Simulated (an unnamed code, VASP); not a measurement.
# Cross-check of AgBr between VASP and the unnamed code

Wanted: the spread between two codes on one cell, functional and k mesh. The cell is taken from a series of runs on this material, whose earlier steps may have relaxed, scaled, displaced or heated it; both programs get it as it stands.

Method: plane waves, with VASP 6.6.1 beside it; dielectric response at PBEsol and single point at PBEsol, in the unnamed code.

### 1. Starting point

Symmetry: Fm-3m, No. 225, cubic system. The conventional cell has a = 5.740 Å, b = 5.740 Å, c = 5.740 Å, α = 90.00°, β = 90.00°, γ = 90.00°. Ag has 6 Br at 2.87 Å nearest. Nearest to Br lie 6 Ag at 2.87 Å. Farther neighbours and most contacts between anions are not listed.

### 2. The unnamed code: dielectric response, PBEsol

Unnamed-code runs on norm-conserving files of PseudoDojo.

The response to a field tests empty states and converges slowly with the mesh.

Contents of input.yaml:

```yaml
crystal:
  lattice:
    - [0.0, 2.87015, 2.87015]
    - [2.87015, 0.0, 2.87015]
    - [2.87015, 2.87015, 0.0]
  atoms:
    - { symbol: Ag, position: [0.0, 0.0, 0.0] }
    - { symbol: Br, position: [0.5, 0.5, 0.5] }
kpoints:
  mp_grid: { grid: [8, 8, 8] }
scf:
  occupations: { method: fixed }
hamiltonian:
  xc: pbesol
  pseudopotentials: { kind: nc }
dielectric:
  method: finite_field
```

Command:

```bash
> dft run input.yaml --threads 4 --pin off --max-ram 8192MiB --backend cpu --events-out ev --progress --plain --runs-dir out
```

Numbers of over 12 decimals in the logs are rounded to 6 here.

Log:

```text
Engine: dft, x86_64-unknown-linux-gnu
Pseudopotentials: kind: nc
Pseudopotential: Ag, nc, valence charge 19, recommended cutoff 1115.666836 eV (normal), Ag.nc.paw (PseudoDojo's, or run here from an input of PseudoDojo's: the run reads no file of this project's for it)
Pseudopotential: Br, nc, valence charge 7, recommended cutoff 625.861884 eV (normal), Br.nc.paw (PseudoDojo's, or run here from an input of PseudoDojo's: the run reads no file of this project's for it)
Functional definition: PBEsol
  exchange = pbesol_x
  correlation = pbesol_c
Crystal: 2 atoms, lattice volume = 47.287 Å³
Basis set: ecut = 1115.666836 eV, 4015 PW (Γ), exchange–correlation on 90×90×90 points (8 copies of the dense FFT grid, shifted against one another)
Bands: 17, of which v1, the nominal top of the filled ones, is band 13 counted from 1 (12 counted from 0)
Symmetry: 1 space group operations
k-points: 512
Non-local potential: Ag, projectors of the file, l = 0: 2, l = 1: 2, l = 2: 2
Non-local potential: Br, projectors of the file, l = 0: 2, l = 1: 2, l = 2: 2
Initial density: superposition of atomic densities (chi_scale 0.1, normalization cell, long waves kept (reshape's long-wave potential 0.00 eV rms))
Initial wavefunctions: pseudopotential atomic-orbital guess
Functional: x = pbesol(κ = 0.804, μ = 0.123457), c = pbesol(β = 0.046)
SCF iter   1: F=—  HF=-4643.568601 eV  |F-HF|=—  |Δ(HF+E_count)|=         —  Δρ=4.78e-2  dr2=1.24e0  ethr=3.10e-3  ⟨swp⟩=4.9  Hψ=36916  notcnv=0  defer=989
preconditioner: auto → none  [insulator: Δε(μ)=0.572 eV  Ē_g=10.971 eV  n_scr=14 (ndim 8)  ℏωp=22.9 eV  f_vac=0.009  ε∞_Penn≈5.4]
SCF iter   2: F=—  HF=-4643.249391 eV  |F-HF|=—  |Δ(HF+E_count)|=   3.19e-1  Δρ=2.53e-2  dr2=2.77e-1  ethr=3.10e-3  ⟨swp⟩=3.5  Hψ=22475  notcnv=0  defer=972
SCF iter   3: F=—  HF=-4643.166528 eV  |F-HF|=—  |Δ(HF+E_count)|=   8.29e-2  Δρ=3.67e-3  dr2=2.55e-3  ethr=1.06e-3  ⟨swp⟩=3.0  Hψ=17097  notcnv=0  defer=980
SCF iter   4: F=—  HF=-4643.166714 eV  |F-HF|=—  |Δ(HF+E_count)|=   1.86e-4  Δρ=1.25e-3  dr2=2.45e-4  ethr=9.82e-6  ⟨swp⟩=2.1  Hψ=15554  notcnv=0  defer=1022
SCF iter   5: F=—  HF=-4643.166775 eV  |F-HF|=—  |Δ(HF+E_count)|=   6.04e-5  Δρ=1.47e-4  dr2=7.67e-6  ethr=9.43e-7  ⟨swp⟩=2.3  Hψ=15414  notcnv=0  defer=997
SCF iter   6: F=—  HF=-4643.166775 eV  |F-HF|=—  |Δ(HF+E_count)|=   1.72e-7  Δρ=2.62e-5  dr2=1.08e-7  ethr=2.95e-8  ⟨swp⟩=2.1  Hψ=13246  notcnv=0  defer=450
SCF iter   7: F=—  HF=-4643.166775 eV  |F-HF|=—  |Δ(HF+E_count)|=   1.69e-8  Δρ=8.75e-6  dr2=2.51e-8  ethr=4.17e-10  ⟨swp⟩=2.0  Hψ=15358  notcnv=0  defer=58
SCF iter   8: F=—  HF=-4643.166775 eV  |F-HF|=—  |Δ(HF+E_count)|=   6.24e-9  Δρ=2.04e-6  dr2=1.48e-9  ethr=9.65e-11  ⟨swp⟩=3.0  Hψ=14265  notcnv=0  defer=58
SCF iter   9: F=—  HF=-4643.166775 eV  |F-HF|=—  |Δ(HF+E_count)|=  4.62e-10  Δρ=3.51e-7  dr2=4.34e-11  ethr=5.69e-12  ⟨swp⟩=2.2  Hψ=14330  notcnv=0  defer=58
SCF iter  10: F=—  HF=-4643.166775 eV  |F-HF|=—  |Δ(HF+E_count)|=  1.46e-11  Δρ=5.55e-8  dr2=1.01e-12  ethr=1.00e-12  ⟨swp⟩=1.1  Hψ=8949  notcnv=0  defer=58
[...]
SCF 1 converged in 11 iterations: F = -4643.166775 eV  dr2 = 2.48e-14
NSCF: frozen V_eff on 56 k-points
Initial density: handed on by an earlier stage of this run
Initial wavefunctions: those handed on with the density
[...]
preconditioner: auto → none  [insulator: Δε(μ)=0.503 eV  Ē_g=10.504 eV  n_scr=14 (ndim 8)  ℏωp=22.9 eV  f_vac=0.018  ε∞_Penn≈5.8]
[...]
SCF 4 converged in 9 iterations: F = -4643.195778 eV  dr2 = 4.97e-15
  Residual-converged pass: ⟨swp⟩=4.0  Hψ=28163  notcnv=0  max |occ|·‖R‖ = 4.9e-9 eV (tolerance 5.0e-9 eV)  dr2=8.02e-15  max |Δocc| = 0.0e0
[...]
SCF 5 converged in 9 iterations: F = -4643.137780 eV  dr2 = 5.57e-15
  Residual-converged pass: ⟨swp⟩=4.0  Hψ=28133  notcnv=0  max |occ|·‖R‖ = 5.0e-9 eV (tolerance 5.0e-9 eV)  dr2=9.50e-15  max |Δocc| = 0.0e0
[...]
SCF 6 converged in 9 iterations: F = -4643.195778 eV  dr2 = 5.01e-15
  Residual-converged pass: ⟨swp⟩=4.0  Hψ=28155  notcnv=0  max |occ|·‖R‖ = 5.0e-9 eV (tolerance 5.0e-9 eV)  dr2=8.26e-15  max |Δocc| = 0.0e0
[...]
SCF iter   1: F=—  HF=-4643.137780 eV  |F-HF|=—  |Δ(HF+E_count)|=         —  Δρ=3.78e-5  dr2=7.66e-7  ethr=1.52e-9  ⟨swp⟩=4.0  Hψ=36736  notcnv=0
SCF iter   2: F=—  HF=-4643.137780 eV  |F-HF|=—  |Δ(HF+E_count)|=   2.47e-7  Δρ=1.48e-5  dr2=6.28e-8  ethr=1.52e-9  ⟨swp⟩=3.0  Hψ=23107  notcnv=0
iter 3 solved again at ethr=1.61e-11 eV; its pass at ethr=2.42e-10 eV (dr2=4.19e-9 eV) is discarded
SCF iter   3: F=—  HF=-4643.137780 eV  |F-HF|=—  |Δ(HF+E_count)|=   8.88e-9  Δρ=3.80e-6  dr2=4.20e-9  ethr=1.61e-11  ⟨swp⟩=2.6  Hψ=39632  notcnv=0  defer=2
SCF iter   4: F=—  HF=-4643.137780 eV  |F-HF|=—  |Δ(HF+E_count)|=  2.46e-11  Δρ=5.70e-7  dr2=1.29e-10  ethr=1.61e-11  ⟨swp⟩=3.0  Hψ=20595  notcnv=0
SCF iter   5: F=—  HF=-4643.137780 eV  |F-HF|=—  |Δ(HF+E_count)|=  1.09e-11  Δρ=1.83e-7  dr2=4.75e-12  ethr=1.00e-12  ⟨swp⟩=3.0  Hψ=21244  notcnv=0
SCF iter   6: F=—  HF=-4643.137780 eV  |F-HF|=—  |Δ(HF+E_count)|=  2.73e-12  Δρ=7.74e-8  dr2=1.61e-12  ethr=1.00e-12  ⟨swp⟩=2.0  Hψ=19456  notcnv=0
SCF iter   7: F=—  HF=-4643.137780 eV  |F-HF|=—  |Δ(HF+E_count)|=  2.73e-12  Δρ=3.58e-8  dr2=3.56e-13  ethr=1.00e-12  ⟨swp⟩=2.0  Hψ=19467  notcnv=0
SCF iter   8: F=—  HF=-4643.137780 eV  |F-HF|=—  |Δ(HF+E_count)|=  9.09e-13  Δρ=1.38e-8  dr2=6.15e-14  ethr=1.00e-12  ⟨swp⟩=2.1  Hψ=19489  notcnv=0
SCF iter   9: F=-4643.137780 eV  HF=-4643.137780 eV  |F-HF|=0.00e0  |Δ(HF+E_count)|=    0.00e0  Δρ=4.36e-9  dr2=5.14e-15  ethr=1.00e-12  ⟨swp⟩=2.1  Hψ=19496  notcnv=0
SCF 7 converged in 9 iterations: F = -4643.137780 eV  dr2 = 5.14e-15
  Residual-converged pass: ⟨swp⟩=4.0  Hψ=28154  notcnv=0  max |occ|·‖R‖ = 4.9e-9 eV (tolerance 5.0e-9 eV)  dr2=8.61e-15  max |Δocc| = 0.0e0
SCF converged after 11 iterations
Free energy (F): -4643.166775 eV
Harris-Foulkes:  -4643.166775 eV  (|F-HF|=9.09e-13)
Internal energy: -4643.166775 eV  (E = F + TS)
E sigma→0 (E₀):  -4643.166775 eV
Fermi energy:    8.118852 eV
--- Per-component energies (eV) ---
  E_band       = -364.335579
  E_kinetic    = 1567.046535
  E_local      = -4141.443102  (includes V_loc(G=0)·N_el)
  E_nonlocal   = 1.357633
  E_hartree    = 1417.373231
  E_xc         = -766.182558
  E_vxc        = -626.043116  (∫ρ·V_xc dr)
  E_ewald      = -2721.318514
  E_smearing   = -0.000000  (= −TS)
  E_closure    = 0.000000  (closes the sum)
  Σ components = -4643.166775   (vs F -4643.166775, Δ=0.00e0)
--- Forces (eV/Å), atoms counted from 1 ---
  atom   1  Ag     0.00000000    -0.00000001     0.00000004
  atom   2  Br     0.00000000     0.00000000    -0.00000001
  max |Σ_I F_I| component: 2.70e-8 eV/Å
--- Band table (eV; the first three rows and the last of 512) ---
  k-point 0: bands = [... 9 lower, 5.3010, 6.1720, 6.1720, 6.1720, 8.6223, 17.9445, 17.9445, 17.9445]
  k-point 1: bands = [... 9 lower, 5.3450, 5.8094, 6.6427, 6.6427, 9.4962, 16.5663, 17.5683, 17.5683]
  k-point 2: bands = [... 9 lower, 5.4540, 5.7833, 7.3430, 7.3430, 10.8579, 15.1477, 16.2433, 16.2433]
  k-point 511: bands = [... 9 lower, 5.3450, 5.8094, 6.6427, 6.6427, 9.4962, 16.5663, 17.5683, 17.5683]
--- Dielectric tensors by a finite field (ions clamped) ---
  Field: 2.500e-3 V/Å, either way along b1, b2, b3
  ε∞ (high-frequency dielectric tensor):
        6.292013     0.002868     0.002868
        0.002867     6.292012     0.002866
        0.002867     0.002866     6.292012
  Born effective charges Z* (e; rows j = field, columns β = displacement; as computed: no symmetry imposed, no sum rule enforced):
    site 0:
         1.52752    0.00000   -0.00000
        -0.00001    1.52753    0.00001
        -0.00001    0.00001    1.52753
    site 1:
        -1.52756   -0.00000    0.00000
         0.00000   -1.52757   -0.00000
         0.00000   -0.00000   -1.52757
  Z* charge neutrality: 4.829e-5 e, the largest element of the charges' sum; this sum is no test of the k-mesh
  Enthalpy's curvature along b1, b2, b3 (eV Å²/V²): -1.382437e0 -1.382437e0 -1.382437e0
  Fourth-order correction along b1, b2, b3 (% of ε∞ − 1 along each): +3.18 +3.18 +3.18: the fourth-order reading above less the second-order reading of the same orbitals, a sign of how coarse the k-mesh is and no bound
```

Wall time 2.7 min (4 threads of Intel Xeon 6975P-C (Granite Rapids), shared host); peak memory 2.6 GiB.

The column dr2 measures how far the density is from self-consistency, as an energy; F and HF (Harris–Foulkes) agree once it is small.

(Part 1 of 3 ends here.)

[Lines on the potential files, build, host, timing and source positions are cut from VASP's logs without a mark.]

[Logs are printed without paths, hosts, clocks, repeated set-up lines and the standing remarks that a program may print on its own settings, such as how far it seeks lower states.]

[Hosts, paths, dates, database ids (printed as entryN), source tags and the programs' standing remarks are cut or masked in the printed files.]
